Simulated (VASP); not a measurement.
# RbLuS2 (P1) in VASP: notebook

The runs below take RbLuS2 through single point, with r2SCAN.

All numbers are computed with VASP 6.6.1; they aren't measurements. Logs are shortened: lines on timing, memory, paths and dates and some standing lists are left out, and cuts for length are marked.

## (1) The cell of the first run

The typed cell holds 4 atoms: a = 8.003 Å, b = 8.003 Å, c = 8.003 Å, α = 28.88°, β = 28.88°, γ = 28.88°.

## (2) Single point, r2SCAN

File POSCAR:

```
RbLuS2
1.0
    1.9956860000      1.1522100000      7.6637020000
   -1.9956860000      1.1522100000      7.6637020000
    0.0000000000     -2.3044190000      7.6637020000
Rb Lu S
1 1 2
Direct
    0.0422675272     -0.0286524472     -0.0106046551
    0.4641165723      0.5101017624      0.5214768267
    0.2501858193      0.2209387333      0.2066674597
    0.8132117193      0.7301149796      0.7805418440
```

File INCAR.step1:

```
PREC = Accurate
ENCUT = 520
ISMEAR = -1
SIGMA = 0.086
LREAL = False
LASPH = True
NELM = 60
NBANDS = 31
GGA = PE
ALGO = Normal
EDIFF = 1E-4
LWAVE = True
LCHARG = False
```

File INCAR.step2:

```
PREC = Accurate
ENCUT = 520
EDIFF = 1E-7
ISMEAR = -1
SIGMA = 0.086
LREAL = False
LASPH = True
NELM = 60
ALGO = Normal
ISIF = 2
LWAVE = False
LCHARG = False
METAGGA = R2SCAN
LMIXTAU = True
NBANDS = 31
ISTART = 1
```

File KPOINTS:

```
regular mesh
0
Gamma
  4 4 4
```

Potentials or basis: VASP PAW PBE potentials, release 64 (Rb_sv, Lu, S).

Command:

```console
$ cat potpaw_PBE.64/Rb_sv/POTCAR potpaw_PBE.64/Lu/POTCAR potpaw_PBE.64/S/POTCAR > POTCAR
$ cp INCAR.step1 INCAR
$ mpirun -np 1 vasp_std > vasp.out
$ cp INCAR.step2 INCAR
$ mpirun -np 1 vasp_std > vasp.out
```

OUTCAR:

```text
PREC = Accurate
   ENCUT = 520
   EDIFF = 1E-7
   ISMEAR = -1
   LREAL = False
   LASPH = True
   NELM = 60
   ISIF = 2
   METAGGA = R2SCAN
   ISTART = 1

 ion  position               nearest neighbor table
   1  0.042  0.971  0.989-   4 3.34   3 3.34   4 3.36   4 3.41   3 3.41   3 3.44   2 4.36   2 4.37
                             2 4.39   2 4.57   2 4.59   2 4.60
   2  0.464  0.510  0.521-   4 2.44   3 2.57   3 2.65   4 2.72   4 2.83   3 2.87   1 4.36   1 4.37
                             1 4.39   1 4.57   1 4.59   1 4.60
   3  0.250  0.221  0.207-   2 2.57   2 2.65   2 2.87   1 3.34   1 3.41   1 3.44
   4  0.813  0.730  0.781-   2 2.44   2 2.72   2 2.83   1 3.34   1 3.36   1 3.41

  LATTYP: Found a trigonal (rhomboedric) cell.
 ALAT       =     8.0026669829
 COS(alpha) =     0.8756216110

  Lattice vectors:

 A1 = (   1.9956860000,   1.1522100000,   7.6637020000)
 A2 = (  -1.9956860000,   1.1522100000,   7.6637020000)
 A3 = (   0.0000000000,  -2.3044190000,   7.6637020000)

Analysis of symmetry for initial positions (statically):
=====================================================================
 Subroutine PRICEL returns:
 Original cell was already a primitive cell.

 Routine SETGRP: Setting up the symmetry group for a
 trigonal (rhombohedral) supercell.

 Subroutine GETGRP returns: Found  1 space group operations
 (whereof  1 operations were pure point group operations)
 out of a pool of 12 trial point group operations.

The static configuration has the point symmetry C_1 .

Analysis of symmetry for dynamics (positions and initial velocities):
=====================================================================
 Subroutine PRICEL returns:
 Original cell was already a primitive cell.

 Routine SETGRP: Setting up the symmetry group for a
 trigonal (rhombohedral) supercell.

 Subroutine GETGRP returns: Found  1 space group operations
 (whereof  1 operations were pure point group operations)
 out of a pool of 12 trial point group operations.

The dynamic configuration has the point symmetry C_1 .

 Subroutine INISYM returns: Found  1 space group operations
 (whereof  1 operations are pure point group operations),
 and found     1 'primitive' translations

----------------------------------------------------------------------------------------

                                     Primitive cell

  volume of cell :     105.7337

  direct lattice vectors                    reciprocal lattice vectors
[... 84 lines left out ...]
   ICHARG =      0    charge: 1-file 2-atom 10-const
   ISPIN  =      1    spin polarized calculation?
   LNONCOLLINEAR =      F non collinear calculations
   LSORBIT =      F    spin-orbit coupling
   LASPH  =      T    aspherical Exc in radial PAW
   ENCUT  =  520.0 eV  38.22 Ry    6.18 a.u.  14.88 14.88 14.88*2*pi/ulx,y,z
   NELM   =     60;   NELMIN=  2; NELMDL=  0     # of ELM steps
   EDIFF  = 0.1E-06   stopping-criterion for ELM
   LREAL  =      F    real-space projection
   EDIFFG = 0.1E-05   stopping-criterion for IOM
   NSW    =      0    number of steps for IOM
   IBRION =     -1    ionic relax: 0-MD 1-quasi-New 2-CG
   NFREE  =      0    steps in history (QN), initial steepest desc. (CG)
   ISIF   =      2    stress and relaxation
   ISYM   =      2    0-nonsym 1-usesym 2-fastsym
   POTIM  = 0.5000    time-step for ionic-motion
   TEBEG  =    0.0;   TEEND  =   0.0 temperature during run
   PSTRESS=    0.0 pullay stress
   NELECT =      46.0000    total number of electrons
   NUPDOWN=      -1.0000    fix difference up-down
   EMIN   =  10.00;   EMAX   =-10.00  energy-range for DOS
   EFERMI =   0.00;   METHOD = LEGACY
   ISMEAR =    -1;   SIGMA  =   0.09  broadening in eV -4-tet -1-fermi 0-gaus
   EFERMI_NEDOS =   21; number of points for ismear=-14 and -15
   IALGO  =     38    algorithm
   IMIX   =      4    mixing-type and parameters
     AMIX     =   0.40;   BMIX     =  1.00
     AMIX_MAG =   1.60;   BMIX_MAG =  1.00
  volume/ion in A,a.u.               =      26.43       178.38
  Fermi-wavevector in a.u.,A,eV,Ry     =   1.240479  2.344166 20.936500  1.538789
  Thomas-Fermi vector in A             =   2.374918
   LORBIT       =      0    0 simple, 1 ext, 2 COOP (PROOUT), +10 PAW based schemes
   METAGGA = R2SCAN    functional components
   LHFCALC =     F    Hartree Fock is set to
   AEXX    =    0.0000 exact exchange contribution
   IVDW    =     0    specifies the selected vdW correction
   LEPSILON=     F    determine dielectric tensor
   LRPA    =     F    only Hartree local field effects (RPA)
 non-spin polarized calculation
  energy-cutoff  :      520.00
  volume of cell :      105.73
 maximum number of plane-waves:      2875
   NGX = 29   NGY = 29   NGZ = 29

 number of electron      45.9999995 magnetization

 Free energy of the ion-electron system (eV)
  ---------------------------------------------------
  ext. energy  EPLUGINS =         0.00000000
  ---------------------------------------------------
  free energy    TOTEN  =       -76.09269792 eV

  energy without entropy =      -76.09269790  energy(sigma->0) =      -76.09269791

 E-fermi :   2.9833     XC(G=0):  -9.6844

 val. band max:        1.5526119270   @ k =   0.0000   0.0000   0.0000
 cond. band min:       4.3516884024   @ k =  -0.0000   0.5000   0.5000
 fundamental gap:      2.7990764754
 Fermi energy:         2.9833396598

 k-point     1 :       0.0000    0.0000    0.0000
  band No.  band energies     occupation
      1     -54.7813      2.00000
      2     -25.6934      2.00000
      3     -24.9074      2.00000
      4     -24.7892      2.00000
      5     -24.7582      2.00000
      6     -10.7733      2.00000
[... 805 lines left out ...]
     30       8.4358      0.00000
     31       8.8101      0.00000

 [... further k-points ...]
[... 5 lines left out ...]
  --------------------------------------------------------------------------------------
  -------------------------------------------------------------------------------------
  Total        1.7444977      1.5534571      1.7139625      0.8230525     -0.0377438      1.4729423
  in kB       26.4342747     23.5394471     25.9715766     12.4716674     -0.5719296     22.3194109
  external PRESSURE =      25.3150995 kB  Pullay stress =       0.0000000 kB

 VOLUME and BASIS-vectors are now :
 -----------------------------------------------------------------------------
  energy-cutoff  :      520.00
  volume of cell :      105.73
      direct lattice vectors                 reciprocal lattice vectors
     1.995686000  1.152210000  7.663702000     0.250540416  0.144649599  0.043495074
    -1.995686000  1.152210000  7.663702000    -0.250540416  0.144649599  0.043495074
     0.000000000 -2.304419000  7.663702000     0.000000000 -0.289299199  0.043495093

 POSITION                                       TOTAL-FORCE (eV/Angst)
 -----------------------------------------------------------------------------------
     -1.85415     -1.11208     15.35047        -0.043299     -0.023625     -0.142040
     -0.09177     -0.07920     11.46256         1.386963      0.967910      0.812495
      0.05837      0.06659      5.19440        -0.029459     -0.539559      0.834624
      0.16584     -0.02046     17.80944        -1.314205     -0.404726     -1.505079
 -----------------------------------------------------------------------------------
    total drift:                               -0.002021      0.000149      0.000584

  FREE ENERGIE OF THE ION-ELECTRON SYSTEM (eV)
  ---------------------------------------------------
  free  energy   TOTEN  =       -76.0926979224 eV

  energy  without entropy=      -76.0926978982  energy(sigma->0) =      -76.09269791
```

OUTCAR.step1:

```text
PREC = Accurate
   ENCUT = 520
   ISMEAR = -1
   LREAL = False
   LASPH = True
   NELM = 60
[... 1045 lines left out ...]
     -0.09177     -0.07920     11.46256         1.315916      0.924026      0.776111
      0.05837      0.06659      5.19440        -0.022208     -0.509333      0.838985
      0.16584     -0.02046     17.80944        -1.252830     -0.392600     -1.480561
 -----------------------------------------------------------------------------------
    total drift:                                0.000380     -0.000144      0.000981

  FREE ENERGIE OF THE ION-ELECTRON SYSTEM (eV)
  ---------------------------------------------------
  free  energy   TOTEN  =       -20.6243340592 eV

  energy  without entropy=      -20.6243338586  energy(sigma->0) =      -20.62433396
```

Run time: 41 min. Hardware: 1 thread of Intel Xeon Platinum 8259CL at 2.50GHz (Skylake/Cascade Lake), shared host; peak memory 0.64 GiB.

Results:

```yaml
Free_energy: -76.0927 eV
Pressure: 2.5 GPa
Largest_force: 2.039 eV/Å
Band_gap_on_the_k_mesh: 2.80 eV (least direct gap 3.42 eV)
```

Forces in eV/Å, atoms in the order of the input:
```
Rb  -0.043 -0.024 -0.142
Lu   1.387  0.968  0.812
S   -0.029 -0.540  0.835
S   -1.314 -0.405 -1.505
```

Stress tensor (GPa, compression positive):
```
 2.64  1.25  2.23
 1.25  2.35 -0.06
 2.23 -0.06  2.60
```

Caveat: the k points lie up to 0.46 Å⁻¹ apart; the atoms stand as in a frame of molecular dynamics; the PAW data sets were made with another functional, which shifts forces and pressure a little; spin-orbit coupling is left out, which moves the levels of the heavy elements.

## (3) Single point, r2SCAN

This run uses another cell than the first one, of 26.91 Å³/atom.

File POSCAR:

```
RbLuS2
1.0
    2.0075460000      1.1590570000      7.7092480000
   -2.0075460000      1.1590570000      7.7092480000
    0.0000000000     -2.3181150000      7.7092480000
Rb Lu S
1 1 2
Direct
    0.0753892746     -0.0683817772      0.0012825459
    0.4639610691      0.5077369029      0.5279239107
    0.2099701061      0.1996067072      0.2855560973
    0.7992679606      0.7125371958      0.7991822447
```

File INCAR.step1:

```
SYSTEM = RbLuS2
PREC = Accurate
ENCUT = 520
ISMEAR = -1
SIGMA = 0.086
LREAL = .False.
LASPH = .True.
NELM = 60
NBANDS = 31
GGA = PE
ALGO = Normal
EDIFF = 1E-4
LWAVE = .True.
LCHARG = .False.
```

File INCAR.step2:

```
SYSTEM = RbLuS2
PREC = Accurate
ENCUT = 520
EDIFF = 1E-6
ISMEAR = -1
SIGMA = 0.086
LREAL = .False.
LASPH = .True.
NELM = 60
ALGO = Normal
ISIF = 2
LWAVE = .False.
LCHARG = .False.
METAGGA = R2SCAN
LMIXTAU = .True.
NBANDS = 31
ISTART = 1
```

File KPOINTS:

```
Automatic mesh
0
Gamma
  4 4 4
  0 0 0
```

Potentials or basis: VASP PAW PBE potentials, release 64 (Rb_sv, Lu, S).

Command:

```console
$ cat potpaw_PBE.64/Rb_sv/POTCAR potpaw_PBE.64/Lu/POTCAR potpaw_PBE.64/S/POTCAR > POTCAR
$ cp INCAR.step1 INCAR
$ mpirun -np 1 vasp_std > vasp.out
$ cp INCAR.step2 INCAR
$ mpirun -np 1 vasp_std > vasp.out
```

OUTCAR:

```text
SYSTEM = RbLuS2
   PREC = Accurate
   ENCUT = 520
   EDIFF = 1E-6
   ISMEAR = -1
   LREAL = .False.
   LASPH = .True.
   NELM = 60
   ISIF = 2
   METAGGA = R2SCAN
   ISTART = 1

 ion  position               nearest neighbor table
   1  0.075  0.932  0.001-   4 3.18   3 3.23   3 3.27   4 3.33   4 3.37   3 3.58   2 4.31   2 4.38
                             2 4.40   2 4.62   2 4.65   2 4.71
   2  0.464  0.508  0.528-   4 2.55   3 2.65   4 2.75   3 2.81   3 2.84   4 2.94   1 4.31   1 4.38
[... 1020 lines left out ...]
  --------------------------------------------------------------------------------------
  -------------------------------------------------------------------------------------
  Total       -0.3440938     -0.7833582     -0.4434137      0.2340349      0.8124175      1.0354215
  in kB       -5.1221676    -11.6610406     -6.6006398      3.4838352     12.0936158     15.4132453
  external PRESSURE =      -7.7946160 kB  Pullay stress =       0.0000000 kB

 VOLUME and BASIS-vectors are now :
 -----------------------------------------------------------------------------
  energy-cutoff  :      520.00
  volume of cell :      107.63
      direct lattice vectors                 reciprocal lattice vectors
     2.007546000  1.159057000  7.709248000     0.249060296  0.143795015  0.043238119
    -2.007546000  1.159057000  7.709248000    -0.249060296  0.143795015  0.043238119
     0.000000000 -2.318115000  7.709248000     0.000000000 -0.287590030  0.043238100

 POSITION                                       TOTAL-FORCE (eV/Angst)
 -----------------------------------------------------------------------------------
     -1.71892      1.16421      7.77316        -0.218137     -0.170354     -0.157157
     -0.08788     -0.09753     11.56096         0.851157      0.076782      0.634321
      0.02081     -0.18723      5.35895         0.042810      0.351178     -0.417966
      0.17412     -0.10033     17.81597        -0.675830     -0.257606     -0.059198
 -----------------------------------------------------------------------------------
    total drift:                                0.000815      0.001782     -0.005282

  FREE ENERGIE OF THE ION-ELECTRON SYSTEM (eV)
  ---------------------------------------------------
  free  energy   TOTEN  =       -76.2225960956 eV

  energy  without entropy=      -76.2225960618  energy(sigma->0) =      -76.22259608
```

OUTCAR.step1:

```text
SYSTEM = RbLuS2
   PREC = Accurate
   ENCUT = 520
   ISMEAR = -1
   LREAL = .False.
   LASPH = .True.
[... 1046 lines left out ...]
     -0.08788     -0.09753     11.56096         0.796649      0.080960      0.610212
      0.02081     -0.18723      5.35895         0.042536      0.327298     -0.346148
      0.17412     -0.10033     17.81597        -0.640529     -0.255200     -0.116021
 -----------------------------------------------------------------------------------
    total drift:                                0.001254      0.000667      0.002395

  FREE ENERGIE OF THE ION-ELECTRON SYSTEM (eV)
  ---------------------------------------------------
  free  energy   TOTEN  =       -20.7692657584 eV

  energy  without entropy=      -20.7692654693  energy(sigma->0) =      -20.76926561
```

OSZICAR.step1:

```text
N       E                     dE             d eps       ncg     rms          rms(c)
DAV:   1     0.322826428142E+03    0.32283E+03   -0.19315E+04  3260   0.385E+03
DAV:   2     0.189801407472E+02   -0.30385E+03   -0.28546E+03  2867   0.630E+02
DAV:   3    -0.190516649977E+02   -0.38032E+02   -0.37495E+02  2969   0.118E+02
DAV:   4    -0.219563418389E+02   -0.29047E+01   -0.28876E+01  3840   0.309E+01
DAV:   5    -0.220504605380E+02   -0.94119E-01   -0.94000E-01  3130   0.405E+00    0.871E+00
DAV:   6    -0.207880872902E+02    0.12624E+01   -0.21326E+00  3723   0.600E+01    0.593E+00
DAV:   7    -0.207707209121E+02    0.17366E-01   -0.22618E+00  2868   0.662E+00    0.322E+00
DAV:   8    -0.207687023229E+02    0.20186E-02   -0.27081E-01  3132   0.570E+00    0.113E+00
DAV:   9    -0.207680064745E+02    0.69585E-03   -0.26269E-02  3245   0.227E+00    0.393E-01
DAV:  10    -0.207683441111E+02   -0.33764E-03   -0.72050E-03  3756   0.678E-01    0.231E-01
DAV:  11    -0.207692690741E+02   -0.92496E-03   -0.16983E-03  2707   0.344E-01    0.969E-02
DAV:  12    -0.207692657584E+02    0.33157E-05   -0.38311E-04  2409   0.200E-01
   1 F= -.20769266E+02 E0= -.20769266E+02  d E =-.289095E-06
```

It took 28 min on 1 thread of Intel Xeon Platinum 8259CL at 2.50GHz (Skylake/Cascade Lake), shared host; peak memory 0.64 GiB.

Results:

```
Free energy            : -76.2226 eV
Pressure               : -0.8 GPa
Largest force          : 1.064 eV/Å
Band gap on the k mesh : 2.74 eV (least direct gap 3.55 eV)
```

Forces on the atoms (eV/Å):
```
Rb  -0.218 -0.170 -0.157
Lu   0.851  0.077  0.634
S    0.043  0.351 -0.418
S   -0.676 -0.258 -0.059
```

Caveat: the k points lie up to 0.46 Å⁻¹ apart; the atoms stand as in a frame of molecular dynamics; the PAW data sets were made with another functional, which shifts forces and pressure a little; spin-orbit coupling is left out, which moves the levels of the heavy elements. A k mesh can miss the band edges.
